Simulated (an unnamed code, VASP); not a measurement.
# Sr2CuO3 in two plane-wave programs

One calculation is typed for both programs; each brings its own data sets and cutoff. How far apart do they land?

Program: the unnamed code. Level of theory: plane waves, with VASP 6.6.1 beside it; band structure at PBE, band structure at r2SCAN and band structure at LDA, DFT+U. Results are calculated unless marked as measured.

### Step 1. Starting point

It takes space group Immm (No. 71, orthorhombic). Conventional cell: a = 3.503 Å, b = 3.916 Å, c = 12.716 Å, α = 90.00°, β = 90.00°, γ = 90.00°. Nearest to Sr lie 7 O at 2.51 to 2.63 Å. Nearest to Cu lie 4 O at 1.96 to 1.97 Å. Nearest to O lie 1 Cu at 1.97 Å and 5 Sr at 2.51 to 2.63 Å. O has 2 Cu at 1.96 Å and 4 Sr at 2.57 Å nearest. Farther neighbours and most contacts between anions are not listed.

### Step 2. The unnamed code: band structure, PBE

The unnamed code runs on its default PAW (the set named soft_2) files.

Levels along a path test the potential and the projectors away from the mesh points.

input.yaml

```yaml
crystal:
  lattice:
    - [-1.7516, 1.95795, 6.35815]
    - [1.7516, -1.95795, 6.35815]
    - [1.7516, 1.95795, -6.35815]
  atoms:
    - { symbol: Sr, position: [0.8521, 0.3521, 0.5] }
    - { symbol: Sr, position: [0.1479, 0.6479, 0.5] }
    - { symbol: Cu, position: [0.5, 0.0, 0.5], spin: 0.6 }
    - { symbol: O, position: [0.6547, 0.1547, 0.5] }
    - { symbol: O, position: [0.3453, 0.8453, 0.5] }
    - { symbol: O, position: [0.0, 0.0, 0.0] }
hamiltonian:
  xc: pbe
  pseudopotentials: { kind: paw }
magnetization:
  spin_polarized: true
kpoints:
  mp_grid: { grid: [8, 8, 8] }
  band_path:
    path:
      - [0.0, 0.0, 0.0]
      - [-0.11527, 0.11527, 0.11527]
      - [-0.26897, 0.26897, 0.26897]
      - [-0.33363, 0.33363, 0.20432]
      - [-0.46294, 0.46294, 0.07501]
      - [-0.49594, 0.49594, 0.03658]
      - [-0.49865, 0.49865, 0.01219]
      - [-0.5, 0.5, 0.0]
      - [-0.64286, 0.35714, 0.14286]
      - [-0.75, 0.25, 0.25]
      - [-0.64286, 0.14286, 0.35714]
      - [-0.5, 0.0, 0.5]
      - [-0.56601, -0.07685, 0.56601]
      - [-0.69802, -0.23055, 0.69802]
      - [-0.69802, -0.30198, 0.69802]
      - [-0.56601, -0.43399, 0.56601]
      - [-0.5, -0.5, 0.5]
      - [-0.21429, -0.21429, 0.21429]
      - [0.0, 0.0, 0.0]
      - [-0.1173, 0.1173, -0.1173]
      - [-0.27371, 0.27371, -0.27371]
      - [-0.33836, 0.19551, -0.19551]
      - [-0.46767, 0.0391, -0.0391]
      - [-0.53571, 0.03571, 0.03571]
      - [-0.67857, 0.17857, 0.17857]
      - [-0.50473, 0.50473, -0.04268]
      - [-0.37272, 0.37272, -0.1747]
      - [-0.27371, 0.27371, -0.27371]
      - [-0.62931, -0.37069, 0.37069]
      - [-0.5, -0.5, 0.5]
    npoints: 1
scf:
  occupations: { method: gaussian, width: 0.03 }
  n_extra_bands: 11
output:
  forces: true
  stress: true
  eigenvalues: true
```

Launch:

```console
$ dft run input.yaml --threads 4 --pin off --max-ram 9216MiB --backend cpu --events-out ev --progress --plain --runs-dir out
```

Numbers of over 12 decimals in the logs are rounded to 6 here.

Output:

```text
basis.fft_grid_basis auto: the FFT boxes are laid along the combinations [[1, 0, 1], [0, 1, 1], [0, 0, 1]] of the cell's own vectors, 3.916, 3.503 and 6.880 Å long. The dense box has 27×24×48 points. Along the cell's own vectors, as sized, it would have 48×48×48, 3.56 times as many. Of the 8 symmetry operations that the crystal satisfies within crystal.symmetry.tolerance (time reversal apart; of a slab, those that ke [...]
scf.n_extra_bands = 11 over 29 filled bands (N_el = 57.0): the run solves 40 bands
Engine: dft, aarch64-unknown-linux-gnu
Pseudopotentials: kind: paw
Pseudopotential: Sr, paw, valence charge 10, recommended cutoff 420 eV (normal), Sr.paw
Pseudopotential: Cu, paw, valence charge 19, recommended cutoff 420 eV (normal), Cu.paw
Pseudopotential: O, paw, valence charge 6, recommended cutoff 420 eV (normal), O.paw
Functional definition: PBE
  parameter kappa = 0.804
  parameter beta = 0.066725
  exchange = pbe_x(kappa = kappa, mu = beta*pi^2/3)
  correlation = pbe_c(beta = beta)
Crystal: 6 atoms, lattice volume = 87.222 Å³
Basis set: ecut = 420 eV, 1719 PW (Γ), FFT grids on a1+a3, a2+a3, a3, exchange–correlation on 54×48×96 points (8 copies of the dense FFT grid, shifted against one another)
Bands: 40, of which v1, the nominal top of the filled ones, is band 29 counted from 1 (28 counted from 0)
Symmetry: 8 space group operations
Space group: Immm (ITA 71), of the structure as read, at distance tolerance 4.4e-5 Å
Magnetic group: BNS 71.533 (UNI 631), of the structure as read, at distance tolerance 4.4e-5 Å
k-points: 95 of 512
Non-local potential: Sr, projectors of the file, l = 0: 3, l = 1: 2, l = 2: 2
Non-local potential: Cu, projectors of the file, l = 0: 3, l = 1: 2, l = 2: 3, l = 3: 1
Non-local potential: O, projectors of the file, l = 0: 2, l = 1: 2, l = 2: 1
PAW form: soft (Blöchl's): semilocal exchange-correlation on the pseudo side does not see the compensation charge
PAW one-centre angular grid: Sr, 110 points (default); XC on 64 Gauss nodes
PAW one-centre angular grid: Cu, 590 points (default); XC on 64 Gauss nodes
PAW one-centre angular grid: O, 110 points (default); XC on 64 Gauss nodes
Initial density: superposition of atomic densities (chi_scale 0.1, normalization cell, long waves kept (reshape's long-wave potential 0.07 eV rms))
Starting moments: Σ|m| = 0.6 μB on 1 of 6 sites
Initial wavefunctions: pseudopotential atomic-orbital guess
Functional: x = pbe(κ = 0.804, μ = 0.219515), c = pbe(β = 0.066725)
SCF iter   1: F=—  HF=-15423.929051 eV  |F-HF|=—  |Δ(HF+E_count)|=         —  Δρ=9.54e-2 (↑9.54e-2 ↓6.35e-2)  dr2=2.28e1  dr2_m=2.86e-1  M=0.172 μB ∫|m|=0.261 μB  β_m=0.30  ethr=3.10e-3  ⟨swp⟩=7.7  Hψ=38989  notcnv=0  defer=16
preconditioner: auto → Kerker (q_TF=auto, 2.542 Å⁻¹)  [metal: Δε(μ)=0.016 eV  Ē_g=13.653 eV  σ=0.030 eV  W_gap=0.29  n_scr=24 (ndim 8)  ℏωp=26.7 eV  f_vac=0.000  D(μ)=3.03/eV (n_scr^D=24)]
spin=Collinear: Kerker preconditioning applied to the charge; magnetization (m = ρ↑ − ρ↓) channel mixes plain (no charge-response kernel on spin).
SCF iter   2: F=—  HF=-15422.349432 eV  |F-HF|=—  |Δ(HF+E_count)|=    1.58e0  Δρ=4.34e-2 (↑2.46e-2 ↓4.34e-2)  dr2=3.43e0  dr2_m=2.05e-1  M=0.242 μB ∫|m|=0.268 μB  β_m=0.30  ethr=3.10e-3  ⟨swp⟩=3.0  Hψ=16273  notcnv=0  defer=1016
preconditioner: auto → Resta (q_TF=auto, 2.542 Å⁻¹)  ε∞=4.5  [insulator: Δε(μ)=0.057 eV  Ē_g=14.296 eV  σ=0.030 eV  W_gap=0.78  n_scr=24 (ndim 8)  ℏωp=26.7 eV  f_vac=0.000  D(μ)=0.48/eV (n_scr^D=2)  ε∞_Penn≈4.5]
spin=Collinear: Resta preconditioning applied to the charge; magnetization (m = ρ↑ − ρ↓) channel mixes plain (no charge-response kernel on spin).
SCF iter   3: F=—  HF=-15421.500538 eV  |F-HF|=—  |Δ(HF+E_count)|=   8.49e-1  Δρ=2.58e-2 (↑2.58e-2 ↓1.53e-2)  dr2=2.35e0  dr2_m=6.89e-2  M=0.250 μB ∫|m|=0.287 μB  β_m=0.30  ethr=3.10e-3  ⟨swp⟩=2.5  Hψ=15732  notcnv=0  defer=995
SCF iter   4: F=—  HF=-15421.047959 eV  |F-HF|=—  |Δ(HF+E_count)|=   4.53e-1  Δρ=1.42e-2 (↑1.42e-2 ↓8.69e-3)  dr2=6.00e-1  dr2_m=4.68e-2  M=0.250 μB ∫|m|=0.282 μB  β_m=0.30  ethr=3.10e-3  ⟨swp⟩=2.3  Hψ=9836  notcnv=0  defer=985
SCF iter   5: F=—  HF=-15420.923737 eV  |F-HF|=—  |Δ(HF+E_count)|=   1.24e-1  Δρ=1.49e-2 (↑4.90e-3 ↓1.49e-2)  dr2=1.59e-1  dr2_m=4.02e-2  M=0.250 μB ∫|m|=0.275 μB  β_m=0.30  ethr=1.05e-3  ⟨swp⟩=3.4  Hψ=14199  notcnv=0  defer=975
SCF iter   6: F=—  HF=-15420.935623 eV  |F-HF|=—  |Δ(HF+E_count)|=   1.19e-2  Δρ=8.61e-3 (↑2.92e-3 ↓8.61e-3)  dr2=3.90e-2  dr2_m=2.04e-2  M=0.250 μB ∫|m|=0.275 μB  β_m=0.30  ethr=2.79e-4  ⟨swp⟩=2.1  Hψ=9530  notcnv=0  defer=970
SCF iter   7: F=—  HF=-15420.937708 eV  |F-HF|=—  |Δ(HF+E_count)|=   2.08e-3  Δρ=4.63e-3 (↑2.95e-3 ↓4.63e-3)  dr2=6.19e-3  dr2_m=1.10e-2  M=0.250 μB ∫|m|=0.275 μB  β_m=0.30  ethr=6.85e-5  ⟨swp⟩=2.3  Hψ=9868  notcnv=0  defer=970
SCF iter   8: F=—  HF=-15420.938244 eV  |F-HF|=—  |Δ(HF+E_count)|=   5.36e-4  Δρ=2.98e-3 (↑2.98e-3 ↓2.40e-3)  dr2=7.46e-4  dr2_m=5.63e-3  M=0.250 μB ∫|m|=0.276 μB  β_m=0.30  ethr=1.09e-5  ⟨swp⟩=2.0  Hψ=9844  notcnv=0  defer=970
Mixer restart at iter 8: flushing history
spin-set hold released at iteration 8 (site moments contracting): the magnetisation degrees of freedom join the quasi-Newton model from the next iteration; the mixer history was flushed
SCF iter   9: F=—  HF=-15420.939000 eV  |F-HF|=—  |Δ(HF+E_count)|=   7.56e-4  Δρ=2.37e-3 (↑2.37e-3 ↓1.62e-3)  dr2=5.01e-4  dr2_m=3.08e-3  M=0.250 μB ∫|m|=0.276 μB  β_m=0.65  ethr=1.31e-6  ⟨swp⟩=1.9  Hψ=7842  notcnv=0  defer=970
SCF iter  10: F=—  HF=-15420.940395 eV  |F-HF|=—  |Δ(HF+E_count)|=   1.39e-3  Δρ=9.83e-4 (↑6.71e-4 ↓9.83e-4)  dr2=1.49e-3  dr2_m=2.55e-5  M=0.250 μB ∫|m|=0.276 μB  β_m=0.49  ethr=8.79e-7  ⟨swp⟩=2.0  Hψ=12469  notcnv=0  defer=970
SCF iter  11: F=—  HF=-15420.940046 eV  |F-HF|=—  |Δ(HF+E_count)|=   3.49e-4  Δρ=2.05e-4 (↑1.85e-4 ↓2.05e-4)  dr2=8.99e-5  dr2_m=3.42e-6  M=0.250 μB ∫|m|=0.276 μB  β_m=0.51  ethr=8.79e-7  ⟨swp⟩=2.0  Hψ=12264  notcnv=0  defer=970
SCF iter  12: F=—  HF=-15420.939963 eV  |F-HF|=—  |Δ(HF+E_count)|=   8.23e-5  Δρ=6.66e-5 (↑3.90e-5 ↓6.66e-5)  dr2=4.49e-6  dr2_m=1.14e-6  M=0.250 μB ∫|m|=0.276 μB  β_m=0.58  ethr=1.58e-7  ⟨swp⟩=2.1  Hψ=8830  notcnv=0  defer=968
SCF iter  13: F=—  HF=-15420.939968 eV  |F-HF|=—  |Δ(HF+E_count)|=   4.77e-6  Δρ=5.46e-5 (↑3.18e-5 ↓5.46e-5)  dr2=3.92e-6  dr2_m=3.99e-7  M=0.250 μB ∫|m|=0.276 μB  β_m=0.79  ethr=7.88e-9  ⟨swp⟩=2.0  Hψ=10081  notcnv=0  defer=968
SCF iter  14: F=—  HF=-15420.939970 eV  |F-HF|=—  |Δ(HF+E_count)|=   2.19e-6  Δρ=3.42e-5 (↑2.50e-5 ↓3.42e-5)  dr2=2.15e-6  dr2_m=4.57e-8  M=0.250 μB ∫|m|=0.276 μB  β_m=0.73  ethr=6.88e-9  ⟨swp⟩=2.0  Hψ=9042  notcnv=0  defer=968
SCF iter  15: F=—  HF=-15420.939970 eV  |F-HF|=—  |Δ(HF+E_count)|=   1.78e-7  Δρ=7.78e-6 (↑6.46e-6 ↓7.78e-6)  dr2=1.20e-7  dr2_m=4.65e-10  M=0.250 μB ∫|m|=0.276 μB  β_m=0.63  ethr=3.78e-9  ⟨swp⟩=2.0  Hψ=9181  notcnv=0  defer=968
SCF iter  16: F=—  HF=-15420.939970 eV  |F-HF|=—  |Δ(HF+E_count)|=   1.71e-9  Δρ=3.55e-6 (↑1.99e-6 ↓3.55e-6)  dr2=1.93e-8  dr2_m=7.14e-10  M=0.250 μB ∫|m|=0.276 μB  β_m=0.81  ethr=1.75e-10  ⟨swp⟩=12.2  Hψ=35298  notcnv=0
SCF iter  17: F=-15420.939970 eV  HF=-15420.939970 eV  |F-HF|=3.18e-10  |Δ(HF+E_count)|=   1.56e-8  Δρ=5.98e-7 (↑3.80e-7 ↓5.98e-7)  dr2=7.22e-10  dr2_m=7.32e-11  M=0.250 μB ∫|m|=0.276 μB  ethr=3.38e-11  ⟨swp⟩=3.0  Hψ=17523  notcnv=0
SCF 1 converged in 17 iterations: F = -15420.939970 eV  dr2 = 7.22e-10
  greatest PAW one-centre occupation: 1.000 electrons in one spin orbital (limit 2), on the Cu atom at site 2 (counted from 0), in its partial waves of l = 0
NSCF: frozen V_eff on 30 k-points
SCF converged after 17 iterations
Magnetization: 0.2498 μB (28.6249 up, 28.3751 down)
Absolute magnetization: 0.2739 μB (∫|ρ↑−ρ↓|, with the PAW one-centre terms)
Spin contamination: 0.0005 ħ² per cell (⟨S²⟩ above its minimum at these occupations)
Per-site moments (μB) at R_I (Å): [(0.000486756, 1.035457), (0.000486756, 1.035457), (0.142552, 0.807654375), (0.026207, 0.811475), (0.026207, 0.811475), (0.047470, 0.807654375)]
Free energy (F): -15420.939970 eV
Harris-Foulkes:  -15420.939970 eV  (|F-HF|=3.18e-10)
Internal energy: -15420.939958 eV  (E = F + TS)
E sigma→0 (E₀):  -15420.939964 eV
Entropy (-TS):   -0.000013 eV (-0.002 meV/atom)
Fermi energy:    10.309415 eV
--- Per-component energies (eV) ---
  E_band       = -572.733655
  E_kinetic    = 1318.165795
  E_local      = -8074.673391  (includes V_loc(G=0)·N_el)
  E_nonlocal   = 936.463050
  E_hartree    = 3303.546064
  E_xc         = -661.215182
  E_vxc        = -726.963422  (∫ρ·V_xc dr)
  E_paw        = -7522.253593  (= ΣΔE_a)
  E_vpaw       = -632.825421  (= ΣTr[D̂ρ^β])
  E_aug_tail   = 0.007673  (compensation charges beyond the density's cutoff)
  E_ewald      = -4720.980375
  E_smearing   = -0.000013  (= −TS)
  E_closure    = -0.000000  (closes the sum)
  Σ components = -15420.939970   (vs F -15420.939970, Δ=0.00e0)
--- Forces (eV/Å), atoms counted from 1 ---
  atom   1  Sr     0.00000000    -0.00000000     0.15407620
  atom   2  Sr    -0.00000000     0.00000000    -0.15407620
  atom   3  Cu     0.00000000     0.00000000     0.00000000
  atom   4  O      0.00000000    -0.00000000     0.07183854
  atom   5  O     -0.00000000     0.00000000    -0.07183854
  atom   6  O      0.00000000     0.00000000    -0.00000000
  max |Σ_I F_I| component: 1.39e-17 eV/Å
--- Stress (GPa, compression-positive) ---
        2.251793      -0.000000       0.000000
       -0.000000       3.095686      -0.000000
        0.000000      -0.000000       1.178882
  P = ⅓ Tr σ = 2.1755 GPa (21.755 kbar)
--- Band table (eV; the first three rows and the last of 190) ---
  k-point 0 ↑: bands = [... 25 lower, 8.5642, 8.6989, 8.7101, 8.9059, 11.8866, 13.4077, 14.1296, 15.8153, ... 7 higher]
  k-point 1 ↑: bands = [... 25 lower, 8.3821, 8.5486, 8.7455, 9.3268, 12.4042, 13.9282, 14.7309, 15.7966, ... 7 higher]
  k-point 2 ↑: bands = [... 25 lower, 8.3615, 8.5048, 8.7057, 10.1537, 13.1490, 14.7036, 15.0515, 16.1069, ... 7 higher]
  k-point 94 ↓: bands = [... 25 lower, 8.3599, 8.9567, 9.0134, 9.0850, 12.5890, 14.0770, 14.1519, 15.1718, ... 7 higher]
```

Run time: 22 s. Hardware: 4 threads of Arm Neoverse V1, shared host; peak memory 0.71 GiB.

(Continued in part 2 of 3.)

[Lines on the potential files, build, host, timing and source positions are cut from VASP's logs without a mark.]

[Logs are printed without paths, hosts, clocks, repeated set-up lines and the standing remarks that a program may print on its own settings, such as how far it seeks lower states.]

[Hosts, paths, dates, database ids (printed as entryN), source tags and the programs' standing remarks are cut or masked in the printed files.]
